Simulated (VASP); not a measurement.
# Cr2N (P-31m) in VASP: a series of runs

The runs below take Cr2N through single point, relaxation of cell and atoms, relaxation of shape and atoms at fixed volume, with PBEsol.

Program: VASP 6.6.1. These are calculated values, not measurements. Logs are shortened: lines on timing, memory, paths and dates and some standing lists are left out, and cuts for length are marked.

## (1) The cell of the first run

The structure is trigonal, space group P-31m (No. 162). Conventional cell: a = 4.622 Å, b = 4.622 Å, c = 4.270 Å, α = 90.00°, β = 90.00°, γ = 120.00°. Cr (site symmetry m) has 3 N at 1.86 to 1.88 Å within 2.5 Å. Within 2.5 Å of N (site symmetry 32) lie 6 Cr at 1.88 Å. N (site symmetry -3m) has 6 Cr at 1.86 Å within 2.5 Å.

## (2) Single point, PBEsol (8.78 Å³/atom)

The input, INCAR:

```
SYSTEM = Cr2N
  PREC = Accurate
  ENCUT = 700
  EDIFF = 1E-6
  ISMEAR = 0
  SIGMA = 0.1
  LREAL = .False.
  LASPH = .True.
  NELM = 120
  ALGO = Normal
  ISIF = 2
  LWAVE = .False.
  LCHARG = .True.
  GGA = PS
  LELF = .True.
  LVHAR = .True.
  NBANDS = 60
  GGA_COMPAT = .False.
```

The input, KPOINTS:

```
regular mesh
0
Gamma
  12 12 8
  0 0 0
```

The input, POSCAR:

```
Cr2N
1.0
    4.6223385585      0.0000000000      0.0000000000
   -2.3111692792      4.0030626165      0.0000000000
    0.0000000000      0.0000000000      4.2700881118
Cr N
6 3
Direct
    0.3285690715      0.0000000000      0.2499953891
    0.0000000000      0.3285690715      0.2499953891
    0.6714309285      0.6714309285      0.2499953891
    0.0000000000      0.6714309285      0.7500046109
    0.6714309285      0.0000000000      0.7500046109
    0.3285690715      0.3285690715      0.7500046109
    0.3333333333      0.6666666667      0.5000000000
    0.6666666667      0.3333333333      0.5000000000
    0.0000000000      0.0000000000      0.0000000000
```

Potentials or basis: VASP PAW PBE potentials, release 64 (Cr_sv, N).

Run with:

```bash
> cat potpaw_PBE.64/Cr_sv/POTCAR potpaw_PBE.64/N/POTCAR > POTCAR
> mpirun -np 1 vasp_std > vasp.out
```

OUTCAR:

```text
SYSTEM = Cr2N
   PREC = Accurate
   ENCUT = 700
   EDIFF = 1E-6
   ISMEAR = 0
   LREAL = .False.
   LASPH = .True.
   NELM = 120
   ISIF = 2
   GGA = PS

 ion  position               nearest neighbor table
   1  0.329  0.000  0.250-   9 1.86   7 1.88   8 1.88   6 2.62   4 2.62   6 2.62   4 2.62   2 2.63
                             3 2.63   5 2.66   5 2.66   2 2.69   3 2.69   3 2.69   2 2.69
   2  0.000  0.329  0.250-   9 1.86   8 1.88   7 1.88   5 2.62   6 2.62   5 2.62   6 2.62   3 2.63
                             1 2.63   4 2.66   4 2.66   1 2.69   3 2.69   3 2.69   1 2.69
   3  0.671  0.671  0.250-   9 1.86   8 1.88   7 1.88   5 2.62   4 2.62   5 2.62   4 2.62   2 2.63
                             1 2.63   6 2.66   6 2.66   1 2.69   2 2.69   1 2.69   2 2.69
   4  0.000  0.671  0.750-   9 1.86   7 1.88   8 1.88   1 2.62   3 2.62   1 2.62   3 2.62   6 2.63
                             5 2.63   2 2.66   2 2.66   5 2.69   6 2.69   6 2.69   5 2.69
   5  0.671  0.000  0.750-   9 1.86   8 1.88   7 1.88   3 2.62   2 2.62   3 2.62   2 2.62   4 2.63
                             6 2.63   1 2.66   1 2.66   4 2.69   6 2.69   6 2.69   4 2.69
   6  0.329  0.329  0.750-   9 1.86   7 1.88   8 1.88   1 2.62   2 2.62   1 2.62   2 2.62   4 2.63
                             5 2.63   3 2.66   3 2.66   5 2.69   4 2.69   5 2.69   4 2.69
   7  0.333  0.667  0.500-   1 1.88   4 1.88   2 1.88   5 1.88   6 1.88   3 1.88
   8  0.667  0.333  0.500-   5 1.88   2 1.88   4 1.88   1 1.88   3 1.88   6 1.88
   9  0.000  0.000  0.000-   2 1.86   4 1.86   3 1.86   6 1.86   5 1.86   1 1.86

  LATTYP: Found a hexagonal cell.
 ALAT       =     4.6223385585
 C/A-ratio  =     0.9237938887

  Lattice vectors:

 A1 = (   4.6223385585,   0.0000000000,   0.0000000000)
 A2 = (  -2.3111692792,   4.0030626165,   0.0000000000)
 A3 = (   0.0000000000,   0.0000000000,   4.2700881118)

Analysis of symmetry for initial positions (statically):
=====================================================================
 Subroutine PRICEL returns:
 Original cell was already a primitive cell.

 Routine SETGRP: Setting up the symmetry group for a
 hexagonal supercell.

 Subroutine GETGRP returns: Found 12 space group operations
 (whereof 12 operations were pure point group operations)
 out of a pool of 24 trial point group operations.

The static configuration has the point symmetry D_3d.

Analysis of symmetry for dynamics (positions and initial velocities):
=====================================================================
 Subroutine PRICEL returns:
 Original cell was already a primitive cell.

 Routine SETGRP: Setting up the symmetry group for a
 hexagonal supercell.
[... 128 lines left out ...]
   TEBEG  =    0.0;   TEEND  =   0.0 temperature during run
   PSTRESS=    0.0 pullay stress
   NELECT =      99.0000    total number of electrons
   NUPDOWN=      -1.0000    fix difference up-down
   EMIN   =  10.00;   EMAX   =-10.00  energy-range for DOS
   EFERMI =   0.00;   METHOD = LEGACY
   ISMEAR =     0;   SIGMA  =   0.10  broadening in eV -4-tet -1-fermi 0-gaus
   EFERMI_NEDOS =   21; number of points for ismear=-14 and -15
   IALGO  =     38    algorithm
   IMIX   =      4    mixing-type and parameters
     AMIX     =   0.40;   BMIX     =  1.00
     AMIX_MAG =   1.60;   BMIX_MAG =  1.00
  volume/ion in A,a.u.               =       8.78        59.24
  Fermi-wavevector in a.u.,A,eV,Ry     =   1.764911  3.335199 42.380953  3.114912
  Thomas-Fermi vector in A             =   2.832796
   LORBIT       =      0    0 simple, 1 ext, 2 COOP (PROOUT), +10 PAW based schemes
   GGA     = PS    functional components
   LHFCALC =     F    Hartree Fock is set to
   AEXX    =    0.0000 exact exchange contribution
   IVDW    =     0    specifies the selected vdW correction
   LEPSILON=     F    determine dielectric tensor
   LRPA    =     F    only Hartree local field effects (RPA)
 non-spin polarized calculation
 Gauss-broadening in eV      SIGMA  =   0.10
  energy-cutoff  :      700.00
  volume of cell :       79.01
 maximum number of plane-waves:      3360
   NGX = 19   NGY = 19   NGZ = 19

 number of electron      98.9999999 magnetization

 Free energy of the ion-electron system (eV)
  ---------------------------------------------------
  ext. energy  EPLUGINS =         0.00000000
  ---------------------------------------------------
  free energy    TOTEN  =       -92.43687873 eV

  energy without entropy =      -92.39320813  energy(sigma->0) =      -92.41504343

 E-fermi :  14.8987     XC(G=0): -14.3522

 val. band max:       14.8979256231   @ k =   0.1667   0.0000   0.5000
 cond. band min:      14.9002412871   @ k =  -0.0833   0.5000   0.1250
 fundamental gap:      0.0023156640
 Fermi energy:        14.8986640092

 k-point     1 :       0.0000    0.0000    0.0000
  band No.  band energies     occupation
      1     -57.0597      2.00000
      2     -56.9167      2.00000
      3     -56.9003      2.00000
      4     -56.9003      2.00000
      5     -56.8924      2.00000
      6     -56.8924      2.00000
[... 1501 lines left out ...]
     59      16.8990      0.00000
     60      17.0057      0.00000

 [... further k-points ...]

------------------------ aborting loop because EDIFF is reached ----------------------------------------

  FORCE on cell =-STRESS in cart. coord.  units (eV):
  Direction    XX          YY          ZZ          XY          YZ          ZX
  --------------------------------------------------------------------------------------
  -------------------------------------------------------------------------------------
  Total       10.6335377     10.6335377     10.5490820      0.0000000      0.0000000      0.0000000
  in kB      215.6241437    215.6241437    213.9115721      0.0000000      0.0000000      0.0000000
  external PRESSURE =     215.0532865 kB  Pullay stress =       0.0000000 kB

 VOLUME and BASIS-vectors are now :
 -----------------------------------------------------------------------------
  energy-cutoff  :      700.00
  volume of cell :       79.01
      direct lattice vectors                 reciprocal lattice vectors
     4.622338559  0.000000000  0.000000000     0.216340709  0.124904366  0.000000000
    -2.311169279  4.003062617  0.000000000     0.000000000  0.249808733  0.000000000
     0.000000000  0.000000000  4.270088112     0.000000000  0.000000000  0.234187205

 POSITION                                       TOTAL-FORCE (eV/Angst)
 -----------------------------------------------------------------------------------
      1.51876      0.00000      1.06750         0.006594      0.000000     -0.001569
     -0.75938      1.31528      1.06750        -0.003297      0.005711     -0.001569
      1.55179      2.68778      1.06750        -0.003297     -0.005711     -0.001569
     -1.55179      2.68778      3.20259         0.003297     -0.005711      0.001569
      3.10358      0.00000      3.20259        -0.006594      0.000000      0.001569
      0.75938      1.31528      3.20259         0.003297      0.005711      0.001569
     -0.00000      2.66871      2.13504        -0.000000      0.000000      0.000000
      2.31117      1.33435      2.13504        -0.000000      0.000000      0.000000
      0.00000      0.00000      0.00000        -0.000000      0.000000      0.000000
 -----------------------------------------------------------------------------------
    total drift:                               -0.000000      0.000000      0.000000

  FREE ENERGIE OF THE ION-ELECTRON SYSTEM (eV)
  ---------------------------------------------------
  free  energy   TOTEN  =       -92.4368787287 eV

  energy  without entropy=      -92.3932081328  energy(sigma->0) =      -92.41504343
```

OSZICAR:

```text
N       E                     dE             d eps       ncg     rms          rms(c)
DAV:   1     0.261640113814E+04    0.26164E+04   -0.60075E+04 22852   0.655E+03
DAV:   2     0.277939731347E+03   -0.23385E+04   -0.22930E+04 19228   0.133E+03
DAV:   3    -0.589643126570E+02   -0.33690E+03   -0.32288E+03 22808   0.558E+02
[... 13 lines left out ...]
DAV:  17    -0.924368595437E+02   -0.56783E-04   -0.41810E-04 23580   0.766E-02    0.168E-02
DAV:  18    -0.924368718740E+02   -0.12330E-04   -0.11037E-04 15892   0.389E-02    0.118E-02
DAV:  19    -0.924368769526E+02   -0.50786E-05   -0.33743E-05 14884   0.244E-02    0.504E-03
DAV:  20    -0.924368784652E+02   -0.15126E-05   -0.10244E-05 14468   0.181E-02    0.210E-03
DAV:  21    -0.924368787287E+02   -0.26347E-06   -0.32714E-06 13028   0.131E-02
   1 F= -.92436879E+02 E0= -.92415043E+02  d E =-.436706E-01
```

stdout:

```text
POSCAR found type information on POSCAR CrN
 POSCAR found :  2 types and       9 ions
 scaLAPACK will be used
 -----------------------------------------------------------------------------
|                                                                             |
|                                                                             |
|     You enforced a specific xc type in the INCAR file but a different       |
|     I HOPE YOU KNOW WHAT YOU ARE DOING!                                     |
|                                                                             |
 -----------------------------------------------------------------------------

 LDA part: xc-table for (Slater+PW92), standard interpolation
 POSCAR, INCAR and KPOINTS ok, starting setup
 FFT: planning ... GRIDC
 FFT: planning ... GRID_SOFT
 FFT: planning ... GRID
 WAVECAR not read
 entering main loop
```

Run time: 13 min. Hardware: 1 thread of Intel Xeon 6975P-C (Granite Rapids), shared host; peak memory 0.73 GiB.

Results:

```
Free energy            : -92.4369 eV
Pressure               : 21.5 GPa
Largest force          : 0.007 eV/Å
Band gap on the k mesh : zero (an odd number of electrons rules out a gap without spin polarisation)
```

Forces on the atoms (eV/Å):
```
Cr   0.007  0.000 -0.002
Cr  -0.003  0.006 -0.002
Cr  -0.003 -0.006 -0.002
Cr   0.003 -0.006  0.002
Cr  -0.007  0.000  0.002
Cr   0.003  0.006  0.002
N    0.000  0.000  0.000
N    0.000  0.000  0.000
N    0.000  0.000  0.000
```

Caveat: the cell stands under pressure; the PAW data sets were made with another functional, which shifts forces and pressure a little; the run has no spin polarisation.

(Continued in part 2 of 2.)
